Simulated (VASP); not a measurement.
Write the native input for VASP 6.6.1 that does the following.

| Item | Value |
| --- | --- |
| Task | single point |
| Functional | PBE |
| Potentials or basis | VASP PAW PBE potentials, release 64 (Ni, Ti_sv, H) |
| Cutoff | 520 eV |
| k mesh | 8 × 8 × 7 |
| Occupations | fermi-dirac, width 0.05 eV |
| Spin | collinear spin, ferromagnetic start |
| Starting moments | [1.0, 1.0, 1.0, 1.0, 0.0, 0.0] μB |
| Further INCAR settings | ALGO = Normal; EDIFF = 1e-07; NBANDS = 36 |

The structure of TiNiH lies in POSCAR:

```
TiNiH
1.0
    1.6690910000     -4.7477900000      0.0000000000
    1.6690910000      4.7477900000      0.0000000000
    0.0000000000      0.0000000000      3.8405000000
Ni Ti H
2 2 2
Direct
    0.4297590000      0.5951220000      0.2587970000
    0.5897220000      0.4101410000      0.7644030000
    0.1488940000      0.8628500000      0.2589260000
    0.8692960000      0.1486300000      0.7518880000
    0.9016650000      0.0637810000      0.2503260000
    0.0855170000      0.9259900000      0.7508700000
```

The cell comes from a database or a generator and needn't be the stable form of this composition.

The cell isn't the ideal one: atoms moved at random, drawn with an rms of 0.05 Å.

The input as run:

INCAR

```
PREC     = Accurate       # precision mode
ENCUT    = 520            # plane-wave cutoff, eV
EDIFF    = 1E-7           # SCF threshold, eV
ISMEAR   = -1             # smearing method
SIGMA    = 0.05           # smearing width, eV
LREAL    = False          # projectors in reciprocal space
LASPH    = True           # aspherical terms in the spheres
NELM     = 100            # most SCF steps
ALGO     = Normal         # electronic algorithm
ISIF     = 2              # what is computed and relaxed
LWAVE    = False          # write WAVECAR
LCHARG   = False          # write CHGCAR
ISPIN    = 2              # spin polarisation
MAGMOM   = 1 1 1 1 0 0    # initial moments
LORBIT   = 11             # projections on sites
LMAXMIX  = 4              # l up to which the mixer works
GGA      = PE             # functional
NBANDS   = 36             # bands
```

KPOINTS

```
Automatic mesh
0
Gamma
  8 8 7
```

Potentials or basis: VASP PAW PBE potentials, release 64 (Ni, Ti_sv, H).

Launch:

```bash
$ cat potpaw_PBE.64/Ni/POTCAR potpaw_PBE.64/Ti_sv/POTCAR potpaw_PBE.64/H/POTCAR > POTCAR
$ mpirun -np 1 vasp_std > vasp.out
```

It gave:

```json
{
 "Pressure": "1.1 GPa",
 "Largest force": "0.743 eV/Å",
 "Band gap on the k mesh": "none (metal or under the smearing width)",
 "Net moment": "0.00 μB per cell",
 "Valence electrons inside the program's atomic spheres": "Ni 9.52, 9.51; Ti 10.18; H 0.59"
}
```

Run time: 32 min on 1 thread of Intel(R) Xeon(R) Platinum 8488C (Sapphire Rapids), on a shared host, peak memory 0.79 GiB.
